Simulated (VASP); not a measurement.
# NbRu (Pm-3m) in VASP: relaxation of cell and atoms with PBEsol

Aim: the relaxation of cell and atoms of NbRu with PBEsol.

Program: VASP 6.6.1. These are calculated values, not measurements. Logs are shortened: lines on timing, memory, paths and dates and some standing lists are left out, and cuts for length are marked.

**1. The cell of the first run**

The structure is cubic, space group Pm-3m (No. 221). Conventional cell: a = 3.184 Å, b = 3.184 Å, c = 3.184 Å, α = 90.00°, β = 90.00°, γ = 90.00°. Within 3.6 Å of Nb (site symmetry m-3m) lie 8 Ru at 2.76 Å and 6 Nb at 3.18 Å. Within 3.6 Å of Ru (site symmetry m-3m) lie 8 Nb at 2.76 Å and 6 Ru at 3.18 Å.

**2. Relaxation of cell and atoms, PBEsol**

The input, INCAR:

```
PREC = Accurate
ENCUT = 500
EDIFF = 1E-7
ISMEAR = -1
SIGMA = 0.1
LREAL = False
LASPH = True
NELM = 120
ALGO = Normal
ISIF = 3
LWAVE = False
LCHARG = False
GGA = PS
IBRION = 2
NSW = 100
EDIFFG = -0.002
GGA_COMPAT = False
NELMIN = 4
```

The input, KPOINTS:

```
Automatic mesh
0
Gamma
  10 10 10
```

The input, POSCAR:

```
NbRu
1.0
    3.1840000000      0.0000000000      0.0000000000
    0.0000000000      3.1840000000      0.0000000000
    0.0000000000      0.0000000000      3.1840000000
Nb Ru
1 1
Direct
    0.0000000000      0.0000000000      0.0000000000
    0.5000000000      0.5000000000      0.5000000000
```

Potentials or basis: VASP PAW PBE potentials, release 64 (Nb_sv, Ru_pv).

The run is started by

```bash
cat potpaw_PBE.64/Nb_sv/POTCAR potpaw_PBE.64/Ru_pv/POTCAR > POTCAR
mpirun -np 1 vasp_std > vasp.out
```

OUTCAR:

```text
PREC = Accurate
   ENCUT = 500
   EDIFF = 1E-7
   ISMEAR = -1
   LREAL = False
   LASPH = True
   NELM = 120
   ISIF = 3
   GGA = PS
   IBRION = 2
   NSW = 100
   EDIFFG = -0.002
   NELMIN = 4

 ion  position               nearest neighbor table
   1  0.000  0.000  0.000-   2 2.76   2 2.76   2 2.76   2 2.76   2 2.76   2 2.76   2 2.76   2 2.76

   2  0.500  0.500  0.500-   1 2.76   1 2.76   1 2.76   1 2.76   1 2.76   1 2.76   1 2.76   1 2.76

  LATTYP: Found a simple cubic cell.
 ALAT       =     3.1840000000

  Lattice vectors:

 A1 = (   3.1840000000,   0.0000000000,   0.0000000000)
 A2 = (   0.0000000000,   3.1840000000,   0.0000000000)
 A3 = (   0.0000000000,   0.0000000000,   3.1840000000)

Analysis of symmetry for initial positions (statically):
=====================================================================
 Subroutine PRICEL returns:
 Original cell was already a primitive cell.

 Routine SETGRP: Setting up the symmetry group for a
 simple cubic supercell.

 Subroutine GETGRP returns: Found 48 space group operations
 (whereof 48 operations were pure point group operations)
 out of a pool of 48 trial point group operations.

The static configuration has the point symmetry O_h .

Analysis of symmetry for dynamics (positions and initial velocities):
=====================================================================
 Subroutine PRICEL returns:
 Original cell was already a primitive cell.

 Routine SETGRP: Setting up the symmetry group for a
 simple cubic supercell.

 Subroutine GETGRP returns: Found 48 space group operations
 (whereof 48 operations were pure point group operations)
 out of a pool of 48 trial point group operations.

The dynamic configuration has the point symmetry O_h .

 Subroutine INISYM returns: Found 48 space group operations
 (whereof 48 operations are pure point group operations),
 and found     1 'primitive' translations

----------------------------------------------------------------------------------------

                                     Primitive cell

  volume of cell :      32.2789

  direct lattice vectors                    reciprocal lattice vectors
     3.184000000  0.000000000  0.000000000     0.314070352  0.000000000  0.000000000
     0.000000000  3.184000000  0.000000000     0.000000000  0.314070352  0.000000000
     0.000000000  0.000000000  3.184000000     0.000000000  0.000000000  0.314070352

  length of vectors
[... 87 lines left out ...]
   NFREE  =      1    steps in history (QN), initial steepest desc. (CG)
   ISIF   =      3    stress and relaxation
   ISYM   =      2    0-nonsym 1-usesym 2-fastsym
   POTIM  = 0.5000    time-step for ionic-motion
   TEBEG  =    0.0;   TEEND  =   0.0 temperature during run
   PSTRESS=    0.0 pullay stress
   NELECT =      27.0000    total number of electrons
   NUPDOWN=      -1.0000    fix difference up-down
   EMIN   =  10.00;   EMAX   =-10.00  energy-range for DOS
   EFERMI =   0.00;   METHOD = LEGACY
   ISMEAR =    -1;   SIGMA  =   0.10  broadening in eV -4-tet -1-fermi 0-gaus
   EFERMI_NEDOS =   21; number of points for ismear=-14 and -15
   IALGO  =     38    algorithm
   IMIX   =      4    mixing-type and parameters
     AMIX     =   0.40;   BMIX     =  1.00
     AMIX_MAG =   1.60;   BMIX_MAG =  1.00
  volume/ion in A,a.u.               =      16.14       108.91
  Fermi-wavevector in a.u.,A,eV,Ry     =   1.542492  2.914888 32.372107  2.379283
  Thomas-Fermi vector in A             =   2.648289
   LORBIT       =      0    0 simple, 1 ext, 2 COOP (PROOUT), +10 PAW based schemes
   GGA     = PS    functional components
   LHFCALC =     F    Hartree Fock is set to
   AEXX    =    0.0000 exact exchange contribution
   IVDW    =     0    specifies the selected vdW correction
   LEPSILON=     F    determine dielectric tensor
   LRPA    =     F    only Hartree local field effects (RPA)
 conjugate gradient relaxation of ions
 non-spin polarized calculation
  energy-cutoff  :      500.00
  volume of cell :       32.28
 maximum number of plane-waves:       840
 NGX is ok and might be reduce to    24
   NGX = 11   NGY = 11   NGZ = 11

--------------------------------------- Ionic step        1  -------------------------------------------

 number of electron      26.9999997 magnetization

 Free energy of the ion-electron system (eV)
  ---------------------------------------------------
  ext. energy  EPLUGINS =         0.00000000
  ---------------------------------------------------
  free energy    TOTEN  =       -21.43051304 eV

  energy without entropy =      -21.32912939  energy(sigma->0) =      -21.37982121

------------------------ aborting loop because EDIFF is reached ----------------------------------------

  FORCE on cell =-STRESS in cart. coord.  units (eV):
  Direction    XX          YY          ZZ          XY          YZ          ZX
  --------------------------------------------------------------------------------------
  -------------------------------------------------------------------------------------
  Total       -1.9697081     -1.9697081     -1.9697081     -0.0000000      0.0000000      0.0000000
  in kB      -97.7672221    -97.7672221    -97.7672221     -0.0000000      0.0000000      0.0000000
  external PRESSURE =     -97.7672221 kB  Pullay stress =       0.0000000 kB
[... 203 lines left out ...]
--------------------------------------- Ionic step        7  -------------------------------------------

 number of electron      26.9999994 magnetization

 Free energy of the ion-electron system (eV)
  ---------------------------------------------------
  ext. energy  EPLUGINS =         0.00000000
  ---------------------------------------------------
  free energy    TOTEN  =       -21.47278113 eV

  energy without entropy =      -21.37591723  energy(sigma->0) =      -21.42434918

 E-fermi :  12.8619     XC(G=0): -13.4704

 val. band max:       12.8599461590   @ k =   0.4000   0.2000   0.0000
 cond. band min:      12.8688154611   @ k =   0.5000   0.3000   0.1000
 fundamental gap:      0.0088693021
 Fermi energy:        12.8619489294

 k-point     1 :       0.0000    0.0000    0.0000
  band No.  band energies     occupation
      1     -42.5728      2.00000
      2     -30.2107      2.00000
      3     -30.2107      2.00000
      4     -30.2107      2.00000
      5     -18.4507      2.00000
      6     -18.4507      2.00000
[... 457 lines left out ...]
      4     -30.2088      2.00000
      5     -18.7415      2.00000
      6     -18.4834      2.00000
[... 9 lines left out ...]
     16      13.7701      0.00023
     17      14.2360      0.00000

 [... further k-points ...]
[... 5 lines left out ...]
  --------------------------------------------------------------------------------------
  -------------------------------------------------------------------------------------
  Total        0.0013674      0.0013674      0.0013674      0.0000000     -0.0000000      0.0000000
  in kB        0.0707964      0.0707964      0.0707964      0.0000000     -0.0000000      0.0000000
  external PRESSURE =       0.0707964 kB  Pullay stress =       0.0000000 kB
[... 17 lines left out ...]
  FREE ENERGIE OF THE ION-ELECTRON SYSTEM (eV)
  ---------------------------------------------------
  free  energy   TOTEN  =       -21.4727811336 eV

  energy  without entropy=      -21.3759172307  energy(sigma->0) =      -21.42434918

 reached required accuracy - stopping structural energy minimisation
```

OSZICAR:

```text
N       E                     dE             d eps       ncg     rms          rms(c)
DAV:   1     0.285389141956E+03    0.28539E+03   -0.15725E+04  1904   0.161E+03
DAV:   2    -0.123027704254E+02   -0.29769E+03   -0.29495E+03  2264   0.562E+02
DAV:   3    -0.224324833105E+02   -0.10130E+02   -0.99370E+01  3134   0.920E+01
[... 77 lines left out ...]
DAV:   4    -0.214727662680E+02    0.40949E-04   -0.52191E-04  2879   0.197E-01    0.293E-02
DAV:   5    -0.214727721826E+02   -0.59147E-05   -0.26947E-05  2579   0.473E-02    0.134E-02
DAV:   6    -0.214727801906E+02   -0.80080E-05   -0.15668E-05  3385   0.243E-02    0.711E-03
DAV:   7    -0.214727810130E+02   -0.82233E-06   -0.75949E-07  2034   0.826E-03    0.205E-03
DAV:   8    -0.214727811615E+02   -0.14854E-06   -0.15506E-07  1173   0.349E-03    0.273E-04
DAV:   9    -0.214727811336E+02    0.27906E-07   -0.20677E-08   967   0.217E-03
   7 F= -.21472781E+02 E0= -.21424349E+02  d E =-.107271E-04
```

It took 1.8 min on 1 thread of Intel Xeon 8481C, shared host; peak memory 0.17 GiB.

What came out:

```
Free energy                           : -21.4728 eV
Relaxed volume                        : 15.47 Å³/atom
Relaxed cell                          : a = 3.140 Å, b = 3.140 Å, c = 3.140 Å, α = 90.00°, β = 90.00°, γ = 90.00°
Space group after relaxing (to 0.1 Å) : Pm-3m (No. 221)
Energy gained by relaxing             : 21.1 meV/atom
Ionic steps                           : 7
Pressure after relaxing               : 0.0 GPa
Band gap on the k mesh                : zero (an odd number of electrons rules out a gap without spin polarisation)
```

Step by step:
```csv
step,energy change (eV),largest force (eV/Å),pressure (GPa),volume (Å³)
1,0.0000,0.0000,-9.78,32.28
2,0.2436,0.0000,32.86,27.89
3,-0.0422,0.0000,-0.43,31.00
4,-0.0423,0.0000,-0.04,30.95
5,-0.0423,0.0000,0.17,30.92
6,-0.0422,0.0000,-0.35,30.99
7,-0.0423,0.0000,0.01,30.95
```

Final structure:
```
CELL_PARAMETERS angstrom
3.13953 0.00000 0.00000
0.00000 3.13953 0.00000
0.00000 0.00000 3.13953
ATOMIC_POSITIONS crystal
Nb 0.00000 0.00000 0.00000
Ru 0.50000 0.50000 0.50000
```

Levels at points of the mesh, in eV from the Fermi level:
```
           k point  band 9  band 10  band 11  band 12  band 13  band 14  band 15  band 16  band 17
(0.00, 0.00, 0.00)   -5.96    -5.96    -2.36    -2.36    -2.36     0.89     0.89     3.61     3.61
(0.50, 0.00, 0.00)   -4.19    -3.94    -2.47    -2.27    -2.27    -1.32    -0.25    -0.25     1.10
(0.50, 0.50, 0.00)   -5.75    -4.10    -4.10    -0.24     0.13     1.15     1.15     1.43     3.41
(0.50, 0.50, 0.50)   -3.53    -3.53    -2.98    -2.98    -2.98    -0.15    -0.15     3.56     3.56
```

Caveat: the PAW data sets were made with another functional, which shifts forces and pressure a little.
